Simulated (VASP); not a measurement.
# CaGa11HO18 (a cell with a defect) in VASP: single point with B3LYP

Aim: the single point of CaGa11HO18 (a cell with a defect) with B3LYP.

All numbers are computed with VASP 6.6.1; they aren't measurements. Logs are shortened: lines on timing, memory, paths and dates and some standing lists are left out, and cuts for length are marked.

## (1) The cell of the first run

The cell holds a defect, 31 atoms: a = 9.250 Å, b = 5.877 Å, c = 6.416 Å, α = 103.29°, β = 103.90°, γ = 90.00°.

## (2) Single point, B3LYP

POSCAR reads:

```
CaGa11HO18
1.0
    0.0000000000      9.2496621786      0.0000000000
   -1.3977182419      0.0000000000      5.7085775531
    6.2279771498     -1.5416103631      0.0067278629
Ga O Ca H
11 18 1 1
Direct
    0.1115822764      0.6946358565      0.6854430719
    0.2171413041      0.3202155462      0.3240554604
    0.2919347720      0.2187834418      0.8213265436
    0.0294606056      0.8022737779      0.1846840524
    0.5545742783      0.3188246574      0.3286040440
    0.6477199177      0.2112431869      0.8186012563
    0.3553330875      0.8017867181      0.2013704154
    0.7853685307      0.6879412397      0.6933896246
    0.8898646996      0.3260141707      0.3215519651
    0.9705667721      0.2090841057      0.8241335402
    0.7138925045      0.8089569036      0.2179170133
    0.1676327466      0.7555206215      0.0137016526
    0.1621755833      0.2650752339      1.0034157702
    0.2597950516      0.4404565205      0.6542688592
    0.0562853893      0.5721282565      0.3491830008
    0.0521512525      0.1157264141      0.3286527684
    0.2538986647      0.9187964862      0.6632299355
    0.5108923339      0.7222198703      0.0512986245
    0.4983649449      0.2735597548      0.9831147660
    0.6239677192      0.4362859297      0.6539915747
    0.3860242624      0.5439445414      0.3237808323
    0.3901912141      0.1128613093      0.3361992391
    0.6364961877      0.9139957021      0.6540667410
    0.8331347345      0.7546888804      0.0182762854
    0.8370300348      0.2713359425      1.0010527964
    0.9438118240      0.4422252912      0.6599168220
    0.7296048930      0.5627426457      0.3529002776
    0.7208656031      0.1222479959      0.3191813427
    0.9440278255      0.8957625097      0.6743811013
    0.4486671242      0.7131623363      0.6861583047
    0.5063188622      0.5404481535      0.0248013186
```

INCAR.step1 reads:

```
SYSTEM = CaGa11HO18
  PREC = Accurate
  ENCUT = 520
  EDIFF = 1E-5
  ISMEAR = -1
  SIGMA = 0.01
  LREAL = Auto
  LASPH = .True.
  NELM = 120
  ALGO = Normal
  ISIF = 2
  LWAVE = .True.
  LCHARG = .False.
  NBANDS = 152
  GGA = PE
  GGA_COMPAT = .False.
```

INCAR.step2 reads:

```
SYSTEM = CaGa11HO18
  PREC = Accurate
  ENCUT = 520
  EDIFF = 1E-6
  ISMEAR = -1
  SIGMA = 0.01
  LREAL = Auto
  LASPH = .True.
  NELM = 120
  ALGO = Normal
  ISIF = 2
  LWAVE = .False.
  LCHARG = .False.
  GGA = B3
  LHFCALC = .True.
  AEXX = 0.2
  AGGAX = 0.72
  AGGAC = 0.81
  ALDAC = 0.19
  PRECFOCK = Fast
  NBANDS = 152
  ISTART = 1
  GGA_COMPAT = .False.
```

KPOINTS reads:

```
Automatic mesh
0
Gamma
  1 1 1
  0.25 0.25 0.25
```

Potentials or basis: VASP PAW PBE potentials, release 64 (Ga_d, O, Ca_sv, H).

Launch:

```sh
> cat potpaw_PBE.64/Ga_d/POTCAR potpaw_PBE.64/O/POTCAR potpaw_PBE.64/Ca_sv/POTCAR potpaw_PBE.64/H/POTCAR > POTCAR
> cp INCAR.step1 INCAR
> mpirun -np 1 vasp_std > vasp.out
> cp INCAR.step2 INCAR
> mpirun -np 1 vasp_std > vasp.out
```

OUTCAR:

```text
SYSTEM = CaGa11HO18
   PREC = Accurate
   ENCUT = 520
   EDIFF = 1E-6
   ISMEAR = -1
   LREAL = Auto
   LASPH = .True.
   NELM = 120
   ISIF = 2
   GGA = B3
   LHFCALC = .True.
   AEXX = 0.2
   PRECFOCK = Fast
   ISTART = 1

 ion  position               nearest neighbor table
   1  0.112  0.695  0.685-  17 1.91  29 1.95  12 1.99  14 2.04  15 2.05  26 2.10
   2  0.217  0.320  0.324-  13 1.95  16 1.95  22 2.01  14 2.01  21 2.04  15 2.11
   3  0.292  0.219  0.821-  17 1.81  13 1.85  14 1.85  19 1.93
   4  0.029  0.802  0.185-  16 1.85  24 1.86  12 1.86  15 1.88
   5  0.555  0.319  0.329-  28 1.93  22 1.96  20 1.99  21 2.04  19 2.10  27 2.12
   6  0.648  0.211  0.819-  23 1.81  25 1.84  20 1.86  19 1.92
   7  0.355  0.802  0.201-  22 1.83  12 1.84  21 1.85  18 1.92
   8  0.785  0.688  0.693-  23 1.93  29 1.95  24 1.97  20 2.03  26 2.07  27 2.07
   9  0.890  0.326  0.322-  16 1.94  25 1.95  28 1.96  27 2.05  26 2.06  15 2.06
  10  0.971  0.209  0.824-  13 1.85  25 1.85  29 1.86  26 1.89
  11  0.714  0.809  0.218-  28 1.80  27 1.84  24 1.86  18 1.93
  12  0.168  0.756  0.014-   7 1.84   4 1.86   1 1.99
  13  0.162  0.265  0.003-   3 1.85  10 1.85   2 1.95
  14  0.260  0.440  0.654-   3 1.85   2 2.01   1 2.04  30 2.31
  15  0.056  0.572  0.349-   4 1.88   1 2.05   9 2.06   2 2.11
  16  0.052  0.116  0.329-   4 1.85   9 1.94   2 1.95
  17  0.254  0.919  0.663-   3 1.81   1 1.91  30 2.16
  18  0.511  0.722  0.051-  31 1.04   7 1.92  11 1.93  30 2.26
  19  0.498  0.274  0.983-   6 1.92   3 1.93   5 2.10
  20  0.624  0.436  0.654-   6 1.86   5 1.99   8 2.03  30 2.31
  21  0.386  0.544  0.324-   7 1.85   2 2.04   5 2.04  30 2.24
  22  0.390  0.113  0.336-   7 1.83   5 1.96   2 2.01
  23  0.636  0.914  0.654-   6 1.81   8 1.93  30 2.18
  24  0.833  0.755  0.018-   4 1.86  11 1.86   8 1.97
  25  0.837  0.271  0.001-   6 1.84  10 1.85   9 1.95
  26  0.944  0.442  0.660-  10 1.89   9 2.06   8 2.07   1 2.10
  27  0.730  0.563  0.353-  11 1.84   9 2.05   8 2.07   5 2.12
  28  0.721  0.122  0.319-  11 1.80   5 1.93   9 1.96
  29  0.944  0.896  0.674-  10 1.86   1 1.95   8 1.95
  30  0.449  0.713  0.686-  17 2.16  23 2.18  21 2.24  18 2.26  20 2.31  14 2.31
  31  0.506  0.540  0.025-  18 1.04

  LATTYP: Found a triclinic cell.
 ALAT       =     5.8771995001
 B/A-ratio  =     1.6412011400
 C/A-ratio  =     2.7541529841
 COS(alpha) =     0.0064926566
 COS(beta)  =     0.5439765010
 COS(gamma) =     0.7621873503

  Lattice vectors:

 A1 = (   1.3977182419,   0.0000000000,  -5.7085775531)
 A2 = (   7.6256953917,  -1.5416103631,  -5.7018496902)
 A3 = (  -9.6605178158,  -6.1664414524, -11.4306108320)

Analysis of symmetry for initial positions (statically):
[... 173 lines left out ...]
   EFERMI =   0.00;   METHOD = LEGACY
   ISMEAR =    -1;   SIGMA  =   0.01  broadening in eV -4-tet -1-fermi 0-gaus
   EFERMI_NEDOS =   21; number of points for ismear=-14 and -15
   IALGO  =     38    algorithm
   IMIX   =      1    mixing-type and parameters
     AMIX     =   0.40;   BMIX     =  1.00
     AMIX_MAG =   1.60;   BMIX_MAG =  1.00
  volume/ion in A,a.u.               =      10.61        71.61
  Fermi-wavevector in a.u.,A,eV,Ry     =   1.517528  2.867712 31.332738  2.302891
  Thomas-Fermi vector in A             =   2.626771
   LORBIT       =      0    0 simple, 1 ext, 2 COOP (PROOUT), +10 PAW based schemes
   GGA     = B3    functional components
   LHFCALC =     T    Hartree Fock is set to
   PRECFOCK=fast      Normal, Fast or Accurate (Low or Medium for compatibility)
   ENCUT4O =  -1.0   cutoff for four orbital integrals eV
   NKREDX  =     1    reduce k-point grid by
   NKREDY  =     1    reduce k-point grid by
   NKREDZ  =     1    reduce k-point grid by
   AEXX    =    0.2000 exact exchange contribution
   HFSCREEN=    0.0000 screening length (either q_TF or 0.3 A-1)
   HFSCREENC=   0.0000 screening length for correlation (either q_TF or 0.3 A-1)
   ENCUTFOCK=  -1.0 apply spherical cutoff to Coloumb kernel
   IVDW    =     0    specifies the selected vdW correction
   LEPSILON=     F    determine dielectric tensor
   LRPA    =     F    only Hartree local field effects (RPA)
 non-spin polarized calculation
  energy-cutoff  :      520.00
  volume of cell :      328.94
 maximum number of plane-waves:      8866
 NGX is ok and might be reduce to    70
  NGX = 40; NGY = 24; NGZ = 28

 number of electron     262.0000020 magnetization

 Free energy of the ion-electron system (eV)
  ---------------------------------------------------
  ext. energy  EPLUGINS =         0.00000000
  ---------------------------------------------------
  free energy    TOTEN  =      -222.53311904 eV

  energy without entropy =     -222.53311904  energy(sigma->0) =     -222.53311904

 E-fermi :   2.6239     XC(G=0):  -9.1721

 val. band max:        2.2260946276   @ k =   0.2500   0.2500   0.2500
 cond. band min:       8.6585829870   @ k =   0.2500   0.2500   0.2500
 fundamental gap:      6.4324883594
 Fermi energy:         2.6238578827

 k-point     1 :       0.2500    0.2500    0.2500
  band No.  band energies     occupation
      1     -36.3321      2.00000
      2     -18.8004      2.00000
      3     -17.4178      2.00000
      4     -17.3396      2.00000
      5     -16.9983      2.00000
      6     -16.8833      2.00000
[... 135 lines left out ...]
    142      12.0265      0.00000
    143      12.1796      0.00000
 [bands above 143 left out]

------------------------ aborting loop because EDIFF is reached ----------------------------------------

  FORCE on cell =-STRESS in cart. coord.  units (eV):
  Direction    XX          YY          ZZ          XY          YZ          ZX
  --------------------------------------------------------------------------------------
  -------------------------------------------------------------------------------------
  Total       11.9970074     15.0066946     10.4359580      0.5343912      0.4763973     -0.4280640
  in kB       58.4343030     73.0937066     50.8308371      2.6028806      2.3204075     -2.0849883
  external PRESSURE =      60.7862822 kB  Pullay stress =       0.0000000 kB

 VOLUME and BASIS-vectors are now :
 -----------------------------------------------------------------------------
  energy-cutoff  :      520.00
  volume of cell :      328.94
      direct lattice vectors                 reciprocal lattice vectors
     0.000000000  9.249662179  0.000000000     0.026753887  0.108112056  0.006550563
    -1.397718242  0.000000000  5.708577553    -0.000189185  0.000000000  0.175128666
     6.227977150 -1.541610363  0.006727863     0.160523321  0.000000000  0.039303377

 POSITION                                       TOTAL-FORCE (eV/Angst)
 -----------------------------------------------------------------------------------
      3.29802     -0.02459      3.96999        -0.042607      0.008317     -0.024856
      1.57064      1.50892      1.83016         0.040468      0.019098      0.034921
      4.80941      1.43413      1.25447        -0.059695      0.040176      0.017779
      0.02886     -0.01221      4.58108         0.060844     -0.003875     -0.021873
      1.60091      4.62305      1.82225         0.077958     -0.000921      0.009932
      4.80297      4.72923      1.21141        -0.057848     -0.025896      0.044502
[... 23 lines left out ...]
      3.27658      3.09223      4.07576         0.016889      0.031686     -0.075938
     -0.60093      4.64504      3.08536        -0.074294      0.013064      0.450341
 -----------------------------------------------------------------------------------
    total drift:                               -0.001331      0.001531     -0.006972

  FREE ENERGIE OF THE ION-ELECTRON SYSTEM (eV)
  ---------------------------------------------------
  free  energy   TOTEN  =      -222.5331190423 eV

  energy  without entropy=     -222.5331190423  energy(sigma->0) =     -222.53311904
```

OUTCAR.step1:

```text
SYSTEM = CaGa11HO18
   PREC = Accurate
   ENCUT = 520
   EDIFF = 1E-5
   ISMEAR = -1
   LREAL = Auto
   LASPH = .True.
[... 439 lines left out ...]
      4.80297      4.72923      1.21141        -0.022215      0.017863     -0.003445
[... 23 lines left out ...]
      3.27658      3.09223      4.07576         0.021260      0.032685      0.006887
     -0.60093      4.64504      3.08536         0.005600      0.005039     -0.062389
 -----------------------------------------------------------------------------------
    total drift:                               -0.002525      0.002923     -0.007758

  FREE ENERGIE OF THE ION-ELECTRON SYSTEM (eV)
  ---------------------------------------------------
  free  energy   TOTEN  =      -183.3286622400 eV

  energy  without entropy=     -183.3286622400  energy(sigma->0) =     -183.32866224
```

It took 44 min on 1 thread of AMD EPYC 7R13, shared host; peak memory 0.5 GiB.

What came out:

* Free energy: -222.5331 eV
* Pressure: 6.1 GPa
* Largest force: 0.457 eV/Å
* Band gap on the k mesh: 6.43 eV

Forces on the atoms (eV/Å):
```
Ga  -0.043  0.008 -0.025
Ga   0.040  0.019  0.035
Ga  -0.060  0.040  0.018
Ga   0.061 -0.004 -0.022
Ga   0.078 -0.001  0.010
Ga  -0.058 -0.026  0.045
Ga   0.021  0.045 -0.019
Ga  -0.047 -0.041 -0.028
Ga   0.013 -0.033  0.022
Ga  -0.046 -0.004  0.030
Ga  -0.023 -0.047 -0.031
O    0.022  0.004  0.025
O   -0.024  0.013 -0.049
O    0.019 -0.072 -0.067
O   -0.036 -0.028  0.044
O   -0.141  0.006 -0.040
O    0.131 -0.086  0.095
O    0.162 -0.009 -0.416
O   -0.030 -0.013 -0.009
O    0.013  0.079 -0.070
O   -0.072 -0.014  0.057
O   -0.136 -0.015 -0.074
O    0.153  0.079  0.093
O    0.025  0.021  0.022
O   -0.014  0.001 -0.056
O    0.019 -0.003 -0.035
O   -0.040  0.030  0.081
O   -0.089 -0.008 -0.063
O    0.158  0.013  0.051
Ca   0.017  0.032 -0.076
H   -0.074  0.013  0.450
```

Caveat: the k points lie up to 1.10 Å⁻¹ apart; the PAW data sets were made with another functional, which shifts forces and pressure a little.
